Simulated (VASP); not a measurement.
# NbB2 (P6/mmm) in VASP: further runs

Runs on NbB2. Level: PBEsol. Tasks: single point.

Program: VASP 6.6.1. These are calculated values, not measurements. Logs are shortened: lines on timing, memory, paths and dates and some standing lists are left out, and cuts for length are marked.

**1. The cell of the first run**

The structure is hexagonal, space group P6/mmm (No. 191). The conventional cell has a = 3.086 Å, b = 3.086 Å, c = 3.306 Å, α = 90.00°, β = 90.00°, γ = 120.00°. Within 3.4 Å of Nb (site symmetry 6/mmm) lie 12 B at 2.43 Å and 8 Nb at 3.09 to 3.31 Å. Within 2.5 Å of B (site symmetry -6m2) lie 3 B at 1.78 Å and 6 Nb at 2.43 Å.

**2. Single point, PBEsol**

The input, INCAR:

```
ALGO     = Normal         # electronic algorithm
EDIFF    = 1E-6           # SCF threshold, eV
ENCUT    = 500            # plane-wave cutoff, eV
GGA      = PS             # functional
GGA_COMPAT= False        
ISIF     = 2              # what is computed and relaxed
ISMEAR   = 0              # smearing method
LASPH    = True           # aspherical terms in the spheres
LCHARG   = False          # write CHGCAR
LREAL    = False          # projectors in reciprocal space
LWAVE    = False          # write WAVECAR
NBANDS   = 16             # bands
NELM     = 120            # most SCF steps
PREC     = Accurate       # precision mode
SIGMA    = 0.1            # smearing width, eV
```

The input, KPOINTS:

```
k-points
0
Gamma
  12 12 10
```

The input, POSCAR:

```
NbB2
1.0
    3.0860000000      0.0000000000      0.0000000000
   -1.5430000000      2.6725543961      0.0000000000
    0.0000000000      0.0000000000      3.3060000000
Nb B
1 2
Direct
    0.0000000000      0.0000000000      0.0000000000
    0.3333333333      0.6666666667      0.5000000000
    0.6666666667      0.3333333333      0.5000000000
```

Potentials or basis: VASP PAW PBE potentials, release 64 (Nb_sv, B).

Command:

```console
$ cat potpaw_PBE.64/Nb_sv/POTCAR potpaw_PBE.64/B/POTCAR > POTCAR
$ mpirun -np 1 vasp_std > vasp.out
```

OUTCAR:

```text
EDIFF = 1E-6
   ENCUT = 500
   GGA = PS
   ISIF = 2
   ISMEAR = 0
   LASPH = True
   LREAL = False
   NELM = 120
   PREC = Accurate

 ion  position               nearest neighbor table
   1  0.000  0.000  0.000-   2 2.43   3 2.43   2 2.43   3 2.43   3 2.43   3 2.43   2 2.43   2 2.43
                             3 2.43   3 2.43   2 2.43   2 2.43
   2  0.333  0.667  0.500-   3 1.78   3 1.78   3 1.78   1 2.43   1 2.43   1 2.43   1 2.43   1 2.43
                             1 2.43
   3  0.667  0.333  0.500-   2 1.78   2 1.78   2 1.78   1 2.43   1 2.43   1 2.43   1 2.43   1 2.43
                             1 2.43

  LATTYP: Found a hexagonal cell.
 ALAT       =     3.0860000000
 C/A-ratio  =     1.0712896954

  Lattice vectors:

 A1 = (   3.0860000000,   0.0000000000,   0.0000000000)
 A2 = (  -1.5430000000,   2.6725543961,   0.0000000000)
 A3 = (   0.0000000000,   0.0000000000,   3.3060000000)

Analysis of symmetry for initial positions (statically):
=====================================================================
 Subroutine PRICEL returns:
 Original cell was already a primitive cell.

 Routine SETGRP: Setting up the symmetry group for a
 hexagonal supercell.

 Subroutine GETGRP returns: Found 24 space group operations
 (whereof 24 operations were pure point group operations)
 out of a pool of 24 trial point group operations.

The static configuration has the point symmetry D_6h.

Analysis of symmetry for dynamics (positions and initial velocities):
=====================================================================
 Subroutine PRICEL returns:
 Original cell was already a primitive cell.

 Routine SETGRP: Setting up the symmetry group for a
 hexagonal supercell.

 Subroutine GETGRP returns: Found 24 space group operations
 (whereof 24 operations were pure point group operations)
 out of a pool of 24 trial point group operations.

The dynamic configuration has the point symmetry D_6h.

 Subroutine INISYM returns: Found 24 space group operations
 (whereof 24 operations are pure point group operations),
 and found     1 'primitive' translations

----------------------------------------------------------------------------------------

                                     Primitive cell

  volume of cell :      27.2662

  direct lattice vectors                    reciprocal lattice vectors
     3.086000000  0.000000000  0.000000000     0.324044070  0.187086931  0.000000000
    -1.543000000  2.672554396  0.000000000     0.000000000  0.374173862  0.000000000
     0.000000000  0.000000000  3.306000000     0.000000000  0.000000000  0.302480339

  length of vectors
     3.086000000  3.086000000  3.306000000     0.374173862  0.374173862  0.302480339

  position of ions in fractional coordinates (direct lattice)
     0.000000000  0.000000000  0.000000000
     0.333333333  0.666666667  0.500000000
     0.666666667  0.333333333  0.500000000

  ion indices of the primitive-cell ions
   primitive index   ion index
                 1           1
                 2           2
                 3           3

----------------------------------------------------------------------------------------

 KPOINTS: k-points

Automatic generation of k-mesh.
 Grid dimensions read from file:
 generate k-points for:   12   12   10

 Generating k-lattice:

  Cartesian coordinates                     Fractional coordinates (reciprocal lattice)
     0.027003672  0.015590578  0.000000000     0.083333333  0.000000000  0.000000000
     0.000000000  0.031181155  0.000000000     0.000000000  0.083333333  0.000000000
     0.000000000  0.000000000  0.030248034     0.000000000  0.000000000  0.100000000

  Length of vectors
     0.031181155  0.031181155  0.030248034

  Shift w.r.t. Gamma in fractional coordinates (k-lattice)
     0.000000000  0.000000000  0.000000000

 Subroutine IBZKPT returns following result:
 ===========================================

 Found    114 irreducible k-points:

 Following reciprocal coordinates:
            Coordinates               Weight
  0.000000  0.000000  0.000000      1.000000
  0.083333 -0.000000  0.000000      6.000000
  0.166667 -0.000000  0.000000      6.000000
  0.250000 -0.000000  0.000000      6.000000
  0.333333 -0.000000  0.000000      6.000000
  0.416667 -0.000000  0.000000      6.000000
[... 16 lines left out ...]
  0.250000 -0.000000  0.100000     12.000000
  0.333333 -0.000000  0.100000     12.000000
 [... further k-points ...]
   k-points           NKPTS =    114   k-points in BZ     NKDIM =    114   number of bands    NBANDS=     16
   number of dos      NEDOS =    301   number of ions     NIONS =      3
   total plane-waves  NPLWV =  13824
   dimension x,y,z NGX =    24 NGY =   24 NGZ =   24
   dimension x,y,z NGXF=    48 NGYF=   48 NGZF=   48
   ions per type =               1   2
   NGX,Y,Z   is equivalent  to a cutoff of  12.93, 12.93, 12.07 a.u.
   NGXF,Y,Z  is equivalent  to a cutoff of  25.86, 25.86, 24.14 a.u.
 SYSTEM =  unknown system
   PREC   = accura    normal or accurate (medium, high low for compatibility)
   ISTART =      0    job   : 0-new  1-cont  2-samecut
   ICHARG =      2    charge: 1-file 2-atom 10-const
   ISPIN  =      1    spin polarized calculation?
   LNONCOLLINEAR =      F non collinear calculations
   LSORBIT =      F    spin-orbit coupling
   LASPH  =      T    aspherical Exc in radial PAW
   ENCUT  =  500.0 eV  36.75 Ry    6.06 a.u.   5.63  5.63  6.03*2*pi/ulx,y,z
   NELM   =    120;   NELMIN=  2; NELMDL= -5     # of ELM steps
   EDIFF  = 0.1E-05   stopping-criterion for ELM
   LREAL  =      F    real-space projection
   EDIFFG = 0.1E-04   stopping-criterion for IOM
   NSW    =      0    number of steps for IOM
   IBRION =     -1    ionic relax: 0-MD 1-quasi-New 2-CG
   NFREE  =      0    steps in history (QN), initial steepest desc. (CG)
   ISIF   =      2    stress and relaxation
   ISYM   =      2    0-nonsym 1-usesym 2-fastsym
   POTIM  = 0.5000    time-step for ionic-motion
   TEBEG  =    0.0;   TEEND  =   0.0 temperature during run
   PSTRESS=    0.0 pullay stress
   NELECT =      19.0000    total number of electrons
   NUPDOWN=      -1.0000    fix difference up-down
   EMIN   =  10.00;   EMAX   =-10.00  energy-range for DOS
   EFERMI =   0.00;   METHOD = LEGACY
   ISMEAR =     0;   SIGMA  =   0.10  broadening in eV -4-tet -1-fermi 0-gaus
   EFERMI_NEDOS =   21; number of points for ismear=-14 and -15
   IALGO  =     38    algorithm
   IMIX   =      4    mixing-type and parameters
     AMIX     =   0.40;   BMIX     =  1.00
     AMIX_MAG =   1.60;   BMIX_MAG =  1.00
  volume/ion in A,a.u.               =       9.09        61.33
  Fermi-wavevector in a.u.,A,eV,Ry     =   1.451390  2.742730 28.661138  2.106534
  Thomas-Fermi vector in A             =   2.568893
   LORBIT       =      0    0 simple, 1 ext, 2 COOP (PROOUT), +10 PAW based schemes
   GGA     = PS    functional components
   LHFCALC =     F    Hartree Fock is set to
   AEXX    =    0.0000 exact exchange contribution
   IVDW    =     0    specifies the selected vdW correction
   LEPSILON=     F    determine dielectric tensor
   LRPA    =     F    only Hartree local field effects (RPA)
 non-spin polarized calculation
 Gauss-broadening in eV      SIGMA  =   0.10
  energy-cutoff  :      500.00
  volume of cell :       27.27
 maximum number of plane-waves:       721
 NGX is ok and might be reduce to    24
   NGX = 11   NGY = 11   NGZ = 13

 number of electron      19.0000000 magnetization

 Free energy of the ion-electron system (eV)
  ---------------------------------------------------
  ext. energy  EPLUGINS =         0.00000000
  ---------------------------------------------------
  free energy    TOTEN  =       -27.40998293 eV

  energy without entropy =      -27.40374449  energy(sigma->0) =      -27.40686371

 E-fermi :  12.6647     XC(G=0): -13.2432

 val. band max:       12.6646519787   @ k =   0.3333   0.0833   0.2000
 cond. band min:      12.6704728711   @ k =   0.3333   0.3333   0.0000
 fundamental gap:      0.0058208924
 Fermi energy:        12.6647325072

 k-point     1 :       0.0000    0.0000    0.0000
  band No.  band energies     occupation
      1     -43.0015      2.00000
      2     -19.2175      2.00000
      3     -18.7484      2.00000
      4     -18.7484      2.00000
      5      -1.7216      2.00000
      6       8.2692      2.00000
[... 8 lines left out ...]
     15      16.9681      0.00000
     16      17.1075      0.00000

 k-point     2 :       0.0833   -0.0000    0.0000
  band No.  band energies     occupation
      1     -42.9951      2.00000
      2     -19.2083      2.00000
      3     -18.8041      2.00000
      4     -18.7608      2.00000
      5      -1.5769      2.00000
      6       7.9290      2.00000
[... 8 lines left out ...]
     15      17.6665      0.00000
     16      17.9777      0.00000

 k-point     3 :       0.1667   -0.0000    0.0000
  band No.  band energies     occupation
      1     -42.9778      2.00000
      2     -19.1833      2.00000
      3     -18.9541      2.00000
      4     -18.7947      2.00000
      5      -1.1587      2.00000
      6       7.0475      2.00000
[... 8 lines left out ...]
     15      19.0605      0.00000
     16      19.0786      0.00000

 k-point     4 :       0.2500   -0.0000    0.0000
  band No.  band energies     occupation
      1     -42.9540      2.00000
      2     -19.1535      2.00000
      3     -19.1489      2.00000
      4     -18.8405      2.00000
      5      -0.5071      2.00000
      6       5.9496      2.00000
[... 8 lines left out ...]
     15      18.9484      0.00000
     16      20.9860      0.00000
[... 324 lines left out ...]
 k-point    22 :       0.1667   -0.0000    0.1000
  band No.  band energies     occupation
      1     -42.9755      2.00000
      2     -19.2198      2.00000
      3     -18.9501      2.00000
      4     -18.7914      2.00000
      5      -1.0128      2.00000
      6       7.0688      2.00000
[... 8 lines left out ...]
     15      18.8702      0.00000
     16      19.7285      0.00000

 k-point    23 :       0.2500   -0.0000    0.1000
  band No.  band energies     occupation
      1     -42.9517      2.00000
      2     -19.1857      2.00000
      3     -19.1472      2.00000
      4     -18.8370      2.00000
      5      -0.3849      2.00000
      6       5.9099      2.00000
[... 8 lines left out ...]
     15      19.3997      0.00000
     16      21.1615      0.00000

 k-point    24 :       0.3333   -0.0000    0.1000
  band No.  band energies     occupation
      1     -42.9278      2.00000
      2     -19.3421      2.00000
      3     -19.1478      2.00000
      4     -18.8822      2.00000
      5       0.4188      2.00000
      6       4.7153      2.00000
[... 8 lines left out ...]
     15      19.3921      0.00000
     16      22.5015      0.00000

 [... further k-points ...]
[... 5 lines left out ...]
  --------------------------------------------------------------------------------------
  -------------------------------------------------------------------------------------
  Total        0.1772163      0.1772163     -0.2215218      0.0000000      0.0000000     -0.0000000
  in kB       10.4133140     10.4133140    -13.0167258      0.0000000      0.0000000     -0.0000000
  external PRESSURE =       2.6033007 kB  Pullay stress =       0.0000000 kB

 VOLUME and BASIS-vectors are now :
 -----------------------------------------------------------------------------
  energy-cutoff  :      500.00
  volume of cell :       27.27
      direct lattice vectors                 reciprocal lattice vectors
     3.086000000  0.000000000  0.000000000     0.324044070  0.187086931  0.000000000
    -1.543000000  2.672554396  0.000000000     0.000000000  0.374173862  0.000000000
     0.000000000  0.000000000  3.306000000     0.000000000  0.000000000  0.302480339

 POSITION                                       TOTAL-FORCE (eV/Angst)
 -----------------------------------------------------------------------------------
      0.00000      0.00000      0.00000         0.000000      0.000000      0.000000
     -0.00000      1.78170      1.65300         0.000000     -0.000000      0.000000
      1.54300      0.89085      1.65300        -0.000000      0.000000     -0.000000
 -----------------------------------------------------------------------------------
    total drift:                               -0.000000      0.000000      0.000000

  FREE ENERGIE OF THE ION-ELECTRON SYSTEM (eV)
  ---------------------------------------------------
  free  energy   TOTEN  =       -27.4099829339 eV

  energy  without entropy=      -27.4037444877  energy(sigma->0) =      -27.40686371
```

It took 40 s on 1 thread of AMD EPYC (Zen 3), shared host; peak memory 0.14 GiB.

What came out:

| Property | Result |
| --- | --- |
| Free energy | -27.4100 eV |
| Pressure | 0.3 GPa |
| Band gap on the k mesh | zero (an odd number of electrons rules out a gap without spin polarisation) |

Levels at points of the mesh, in eV from the Fermi level:
```tsv
k point	band 6	band 7	band 8	band 9	band 10	band 11	band 12	band 13
(0.00, 0.00, 0.00)	-4.40	-4.37	-4.37	-3.20	1.26	1.26	3.16	3.16
(0.50, 0.00, 0.00)	-9.83	-5.31	-4.56	-4.29	0.31	1.72	2.62	3.23
(0.00, 0.00, 0.50)	-8.70	-1.99	-1.99	-1.80	-1.80	-1.22	-1.22	0.60
(0.50, 0.00, 0.50)	-8.22	-6.33	-5.91	-3.43	2.15	2.99	3.59	5.11
```

Caveat: the PAW data sets were made with another functional, which shifts forces and pressure a little; an odd number of electrons without spin polarisation forces a metal; a magnetic or distorted state may lie lower.

**3. Single point, PBEsol**

The input, INCAR:

```
SYSTEM = NbB2
ALGO = Normal ; EDIFF = 1E-6
ENCUT = 500 ; GGA = PS
GGA_COMPAT = .FALSE. ; ISIF = 2
ISMEAR = 0 ; LASPH = .TRUE.
LCHARG = .FALSE. ; LREAL = .FALSE.
LWAVE = .FALSE. ; NBANDS = 16
NELM = 120 ; PREC = Accurate
SIGMA = 0.1
```

The input, KPOINTS:

```
k-points
0
G
  6 6 4
  0 0 0
```

POSCAR is that of step 2.

Potentials or basis: VASP PAW PBE potentials, release 64 (Nb_sv, B).

Command:

```console
$ cat potpaw_PBE.64/Nb_sv/POTCAR potpaw_PBE.64/B/POTCAR > POTCAR
$ mpirun -np 1 vasp_std > vasp.out
```

Run time: 7.4 s. Hardware: 1 thread of Intel Xeon 8481C, shared host; peak memory 0.13 GiB.

It converged, with:

```yaml
Free_energy: -27.4289 eV
Pressure: 0.2 GPa
Band_gap_on_the_k_mesh: zero (an odd number of electrons rules out a gap without spin polarisation)
```

Stress tensor (GPa, compression positive):
```
-0.43  0.00  0.00
 0.00 -0.43  0.00
 0.00  0.00  1.34
```

Levels at points of the mesh, in eV from the Fermi level:
```csv
k point,band 7,band 8,band 9,band 10,band 11,band 12
"(0.00, 0.00, 0.00)",-4.49,-4.49,-3.32,1.15,1.15,3.05
"(0.50, 0.00, 0.00)",-5.43,-4.67,-4.42,0.20,1.60,2.52
"(0.00, 0.00, 0.50)",-2.12,-2.12,-1.92,-1.92,-1.31,-1.31
"(0.50, 0.00, 0.50)",-6.46,-6.02,-3.55,2.03,2.90,3.46
```

Caveat: the k points lie up to 0.48 Å⁻¹ apart, too coarse for converged energies and pressures of a metal; the PAW data sets were made with another functional, which shifts forces and pressure a little; an odd number of electrons without spin polarisation forces a metal; a magnetic or distorted state may lie lower.

The gap in the log of VASP goes by the Fermi energy; the results here count the filled bands.